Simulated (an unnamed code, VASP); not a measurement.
# CrTe in two plane-wave programs, part 2 of 3

Wanted: the spread between two codes on one cell, functional and k mesh.  The cell comes out of the VASP series on this material, whose earlier steps may have relaxed, scaled or displaced it; both programs get it as it stands.

VASP 6.6.1 and the unnamed code.

So far: Set-up; the unnamed code: relaxation of cell and atoms, PBE.

In doubt: warnings of the run leave room for a lower electronic state, so energies may not be the lowest and differences between runs may mislead.

## Step 3: VASP: relaxation of cell and atoms, PBE

Level of this step: PBE, spin-polarised from a ferromagnetic start; plane waves and PAW (Te, Cr_pv) (VASP).

The same cell, functional, mesh and smearing now go to VASP, with its own data sets and cutoff.

Lines of VASP's logs that name or quote its potential files are left out.

Contents of INCAR:

```
SYSTEM = CrTe
PREC = Accurate
ENCUT = 450
EDIFF = 1E-06
NELM = 100
ISMEAR = 0
SIGMA = 0.05
LREAL = .FALSE.
ALGO = Normal
GGA = PE
NBANDS = 30
ISPIN = 2
MAGMOM = 0 0 3 3
LASPH = .TRUE.
LMAXMIX = 4
LORBIT = 11
LWAVE = .FALSE.
LCHARG = .FALSE.
KPAR = 8
IBRION = 2
NSW = 50
ISIF = 3
EDIFFG = -0.006
```

Contents of POSCAR:

```
CrTe
1.0
    4.1232469299      0.0000000000      0.0000000000
   -2.0616234650      3.5708365873      0.0000000000
    0.0000000000      0.0000000000      6.3062826452
Te Cr
2 2
Direct
    0.6666666667      0.3333333333      0.7500000000
    0.3333333333      0.6666666667      0.2500000000
    0.0000000000      0.0000000000      0.5000000000
    0.0000000000      0.0000000000      0.0000000000
```

Contents of KPOINTS:

```
Automatic mesh
0
Gamma
10 10 6
0 0 0
```

The projector-augmented-wave data sets are Te and Cr_pv (PBE family, release 64).

Run with:

```
$ mpirun -np 8 vasp_std
```

Numbers of over 12 decimals in the logs are rounded to 6 here.

Output:

```text
[banner, memory and clock lines left out]
running    8 mpi-ranks, on    1 nodes
 distrk:  each k-point on    1 cores,    8 groups
 distr:  one band on    1 cores,    1 groups

 POSCAR found type information on POSCAR TeCr
 POSCAR found :  2 types and       4 ions
|                                                                             |
|           W    W    AA    RRRRR   N    N  II  N    N   GGGG   !!!           |
|           W    W   A  A   R    R  NN   N  II  NN   N  G    G  !!!           |
|           W    W  A    A  R    R  N N  N  II  N N  N  G       !!!           |
|           W WW W  AAAAAA  RRRRR   N  N N  II  N  N N  G  GGG   !            |
|           WW  WW  A    A  R   R   N   NN  II  N   NN  G    G                |
|           W    W  A    A  R    R  N    N  II  N    N   GGGG   !!!           |
|                                                                             |
|     For optimal performance we recommend to set                             |
|       NCORE = 2 up to number-of-cores-per-socket                            |
|     NCORE specifies how many cores store one orbital (NPAR=cpu/NCORE).      |
|     This setting can greatly improve the performance of VASP for DFT.       |
|     The default, NCORE=1 might be grossly inefficient on modern             |
|     multi-core architectures or massively parallel machines. Do your        |
|     Unfortunately you need to use the default for GW and RPA                |
|     calculations (for HF NCORE is supported but not extensively tested      |
|     yet).                                                                   |
|                                                                             |

 LDA part: xc-table for (Slater+PW92), standard interpolation
 POSCAR, INCAR and KPOINTS ok, starting setup
 FFT: planning ... GRIDC
 FFT: planning ... GRID_SOFT
 FFT: planning ... GRID
 WAVECAR not read
 entering main loop
       N       E                     dE             d eps       ncg     rms          rms(c)
DAV:   1     0.288993735937E+03    0.28899E+03   -0.16994E+04  7488   0.103E+03
DAV:   2    -0.103601541073E+02   -0.29935E+03   -0.28593E+03  7026   0.306E+02
DAV:   3    -0.256574835608E+02   -0.15297E+02   -0.14939E+02  8022   0.747E+01
DAV:   4    -0.260087893494E+02   -0.35131E+00   -0.35069E+00  7910   0.104E+01
DAV:   5    -0.260225701811E+02   -0.13781E-01   -0.13778E-01  9798   0.199E+00    0.119E+01
DAV:   6    -0.260810960875E+02   -0.58526E-01   -0.11423E+01  7332   0.286E+01    0.129E+01
DAV:   7    -0.253575359505E+02    0.72356E+00   -0.25153E+00  7342   0.162E+01    0.503E+00
DAV:   8    -0.254278582545E+02   -0.70322E-01   -0.18800E-01  7642   0.238E+00    0.341E+00
DAV:   9    -0.254427683072E+02   -0.14910E-01   -0.42449E-02  7488   0.123E+00    0.140E+00
DAV:  10    -0.254473851266E+02   -0.46168E-02   -0.89390E-03  7692   0.595E-01    0.685E-01
DAV:  11    -0.254467639924E+02    0.62113E-03   -0.41916E-03  8160   0.442E-01    0.268E-01
DAV:  12    -0.254470065803E+02   -0.24259E-03   -0.64125E-04  8216   0.138E-01    0.880E-02
DAV:  13    -0.254470400988E+02   -0.33518E-04   -0.86203E-05  8530   0.591E-02    0.330E-02
DAV:  14    -0.254470448101E+02   -0.47113E-05   -0.23589E-05  7562   0.233E-02    0.164E-02
DAV:  15    -0.254470457085E+02   -0.89838E-06   -0.64840E-06  7074   0.179E-02
   1 F= -.25447046E+02 E0= -.25445934E+02  d E =-.254470E+02  mag=     7.8134
 curvature:   0.00 expect dE= 0.000E+00 dE for cont linesearch  0.000E+00
 trial: gam= 0.00000 g(F)=  0.687E-47 g(S)=  0.100E-03 ort = 0.000E+00 (trialstep = 0.100E+01)
 search vector abs. value=  0.100E-03
 bond charge predicted
       N       E                     dE             d eps       ncg     rms          rms(c)
DAV:   1    -0.254488859714E+02   -0.18412E-02   -0.27716E-02  7302   0.154E+00    0.405E-01
DAV:   2    -0.254474369245E+02    0.14490E-02   -0.99882E-03  7444   0.977E-01    0.372E-01
DAV:   3    -0.254471565199E+02    0.28040E-03   -0.83405E-04  7600   0.296E-01    0.754E-02
DAV:   4    -0.254470999816E+02    0.56538E-04   -0.16940E-04  7734   0.736E-02    0.457E-02
DAV:   5    -0.254470816907E+02    0.18291E-04   -0.38613E-05  7622   0.361E-02    0.196E-02
DAV:   6    -0.254470787809E+02    0.29099E-05   -0.33296E-06  7326   0.126E-02    0.146E-02
DAV:   7    -0.254470780638E+02    0.71703E-06   -0.98729E-07  4434   0.816E-03
   2 F= -.25447078E+02 E0= -.25446010E+02  d E =-.323554E-04  mag=     7.8221
 trial-energy change:   -0.000032  1 .order   -0.000055   -0.000100   -0.000010
 step:   1.1122(harm=  1.1122)  dis= 0.00000  next Energy=   -25.447101 (dE=-0.558E-04)
 reached required accuracy - stopping structural energy minimisation
```

OUTCAR, selected parts (step 3):

```text
ion  position               nearest neighbor table
   1  0.667  0.333  0.750-   3 2.86   4 2.86   3 2.86   4 2.86   3 2.86   4 2.86
   2  0.333  0.667  0.250-   3 2.86   4 2.86   3 2.86   4 2.86   3 2.86   4 2.86
   3  0.000  0.000  0.500-   1 2.86   2 2.86   2 2.86   1 2.86   1 2.86   2 2.86   4 3.15   4 3.15

  LATTYP: Found a hexagonal cell.
 ALAT       =     4.1232469299
 C/A-ratio  =     1.5294457869

 Subroutine GETGRP returns: Found 24 space group operations
 (whereof 12 operations were pure point group operations)

The static configuration has the point symmetry D_3d.
 The point group associated with its full space group is D_6h.

 Found     56 irreducible k-points:

   k-points           NKPTS =     56   k-points in BZ     NKDIM =     56   number of bands    NBANDS=     30

   dimension x,y,z NGX =    30 NGY =   30 NGZ =   48
   dimension x,y,z NGXF=    60 NGYF=   60 NGZF=   96

   ENCUT  =  450.0 eV  33.07 Ry    5.75 a.u.   7.13  7.13 10.91*2*pi/ulx,y,z

   NELECT =      36.0000    total number of electrons

 k-points in reciprocal lattice and weights: Automatic mesh
   0.00000000  0.00000000  0.00000000       0.002
   0.10000000 -0.00000000  0.00000000       0.010
   0.20000000 -0.00000000  0.00000000       0.010
   0.30000000 -0.00000000  0.00000000       0.010
   0.40000000  0.00000000  0.00000000       0.010
   0.50000000  0.00000000  0.00000000       0.005
   0.10000000  0.10000000  0.00000000       0.010
   0.20000000  0.10000000  0.00000000       0.020
   0.30000000  0.10000000  0.00000000       0.020
[...]
0.40000000  0.20000000  0.50000000       0.010
   0.30000000  0.30000000  0.50000000       0.010

 average (electrostatic) potential at core
       1 -87.2252       2 -87.2252       3 -68.4130       4 -68.4130

 E-fermi :   7.7549

 spin component 1
 k-point     1 :       0.0000    0.0000    0.0000
  band No.  band energies     occupation
    ...
     18       6.5594      1.00000
     19       6.6076      1.00000
     20       6.6076      1.00000
     21       7.3712      1.00000
     22       7.4330      1.00000
     23       9.4044      0.00000
     24       9.4044      0.00000
     25       9.9022      0.00000
     26      10.0944      0.00000
     27      12.4543      0.00000
    ...

 k-point     2 :       0.1000   -0.0000    0.0000
  band No.  band energies     occupation
    ...
     18       6.4709      1.00000
     19       6.5567      1.00000
     20       6.6715      1.00000
     21       7.4129      1.00000
     22       7.7207      0.83363
     23       8.7237      0.00000
     24       9.3174      0.00000
     25      10.5864      0.00000
     26      10.8550      0.00000
     27      12.3894      0.00000
    ...

 k-point     3 :       0.2000   -0.0000    0.0000
  band No.  band energies     occupation
    ...
     17       6.2118      1.00000
     18       6.3924      1.00000
     19       6.5496      1.00000
     20       6.6504      1.00000
     21       7.3349      1.00000
     22       8.0094      0.00000
     23       8.2523      0.00000
     24       9.2619      0.00000
     25      10.9689      0.00000
     26      11.7869      0.00000
    ...

 k-point     4 :       0.3000   -0.0000    0.0000
  band No.  band energies     occupation
    ...
     18       6.3356      1.00000
     19       6.4622      1.00000
     20       6.5414      1.00000
     21       7.1350      1.00000
     22       7.5042      1.00000
     23       8.4633      0.00000
     24       9.3560      0.00000
     25      10.8282      0.00000
     26      11.3098      0.00000
     27      11.7126      0.00000
    ...

 k-point     5 :       0.4000    0.0000    0.0000
  band No.  band energies     occupation
    ...
     18       6.2906      1.00000
     19       6.2937      1.00000
     20       6.5361      1.00000
     21       6.7796      1.00000
     22       7.2736      1.00000
     23       8.3255      0.00000
     24       9.4794      0.00000
     25      10.6910      0.00000
     26      11.2662      0.00000
     27      11.3041      0.00000
    ...

 k-point     6 :       0.5000    0.0000    0.0000
  band No.  band energies     occupation
    ...
     18       6.2630      1.00000
     19       6.3441      1.00000
     20       6.5349      1.00000
     21       6.5722      1.00000
     22       7.2263      1.00000
     23       8.2450      0.00000
     24       9.5303      0.00000
     25      10.6418      0.00000
     26      11.1370      0.00000
     27      11.3567      0.00000
    ...

  Total        0.0087347      0.0087347     -0.0074091     -0.0000000      0.0000000     -0.0000000
  in kB        0.1504461      0.1504461     -0.1276145     -0.0000000      0.0000000     -0.0000000
  external PRESSURE =       0.0577592 kB  Pullay stress =       0.0000000 kB

  energy-cutoff  :      450.00
  volume of cell :       93.02
      direct lattice vectors                 reciprocal lattice vectors
     4.126272263 -0.000000000 -0.000000000     0.242349495  0.139920546 -0.000000000
    -2.063136132  3.573456603  0.000000000     0.000000000  0.279841093 -0.000000000
     0.000000000  0.000000000  6.308581616     0.000000000 -0.000000000  0.158514237

 POSITION                                       TOTAL-FORCE (eV/Angst)
 -----------------------------------------------------------------------------------
      2.06314      1.19115      4.73144        -0.000000      0.000000      0.000000
     -0.00000      2.38230      1.57715         0.000000     -0.000000      0.000000
      0.00000      0.00000      3.15429        -0.000000      0.000000      0.000000
      4.12627     -0.00000     -0.00000        -0.000000      0.000000      0.000000
 -----------------------------------------------------------------------------------
    total drift:                               -0.000000      0.000000     -0.000000

  FREE ENERGIE OF THE ION-ELECTRON SYSTEM (eV)
  ---------------------------------------------------
  free  energy   TOTEN  =       -25.4470780638 eV

  energy  without entropy=      -25.4449428776  energy(sigma->0) =      -25.44601047

 reached required accuracy - stopping structural energy minimisation

 total charge
# of ion       s       p       d       tot
------------------------------------------
    1        1.358   2.028   0.045   3.430
    2        1.358   2.028   0.045   3.430
    3        0.218   6.161   4.160  10.540
    4        0.218   6.161   4.160  10.540
--------------------------------------------------
tot          3.153  16.377   8.410  27.940

 magnetization (x)
# of ion       s       p       d       tot
------------------------------------------
    1        0.011  -0.147   0.023  -0.113
    2        0.011  -0.147   0.023  -0.113
    3        0.051   0.036   3.568   3.656
    4        0.051   0.036   3.568   3.656
--------------------------------------------------
tot          0.124  -0.221   7.183   7.085

[... 6 further parts left out ...]
```

CONTCAR:

```
CrTe
   1.00000000000000
     4.1262722634213693   -0.0000000000000424   -0.0000000000000000
    -2.0631361317607579    3.5734566029842947    0.0000000000000000
     0.0000000000000000    0.0000000000000000    6.3085816156733854
  Te              Cr
     2     2
Direct
     0.6666666667000030    0.3333333332999970    0.7500000000000000
     0.3333333332999970    0.6666666667000030    0.2500000000000000
     0.0000000000000000    0.0000000000000000    0.5000000000000000
     1.0000000000000000    0.0000000000000000    0.0000000000000000
```

The run keeps the 24 symmetry operations of its start, so it cannot find a distortion of lower symmetry.

## Step 4: Comparison

Known differences besides the PAW data sets themselves: both relaxations stop at a tolerance, which leaves soft axes loose, and VASP keeps its plane-wave basis; the data sets hold 60 valence electrons in the unnamed code (default PAW (the set named soft_2) files) and 36 in VASP; the cutoff is 420 eV in the unnamed code and 450 eV in VASP; the unnamed code adds a Pulay correction to the stress that steers its cell, VASP none; site moments are counted in spheres of each program's own size. Total energies have different zeros and are not compared.

Compared:

```tsv
quantity	unnamed code	VASP	difference
volume (Å³)	93.39	93.02	+0.39 %
edge a after relaxation, in the typed setting (Å)	4.131	4.126	+0.12 %
edge c after relaxation, in the typed setting (Å)	6.318	6.309	+0.16 %
total moment (μB)	7.84	7.82	+0.01
moment on Cr4 (μB)	3.67	3.66	+0.02
moment on Cr3 (μB)	3.67	3.66	+0.02
moment on Te2 (μB)	-0.10	-0.11	+0.01
moment on Te1 (μB)	-0.10	-0.11	+0.01
```

The walks stopped with 0.00 GPa left in the unnamed code and 0.01 GPa in VASP; each walk ends within a tolerance, so the volume difference is uncertain by about these residues over the bulk modulus, most in soft cells.

(Part 2 of 3 ends here.)

[Lines on the potential files, build, host, timing and source positions are cut from VASP's logs without a mark.]

[Logs are printed without paths, hosts, clocks, repeated set-up lines and the standing remarks that a program may print on its own settings, such as how far it seeks lower states.]

[Hosts, paths, dates, database ids (printed as entryN), source tags and the programs' standing remarks are cut or masked in the printed files.]
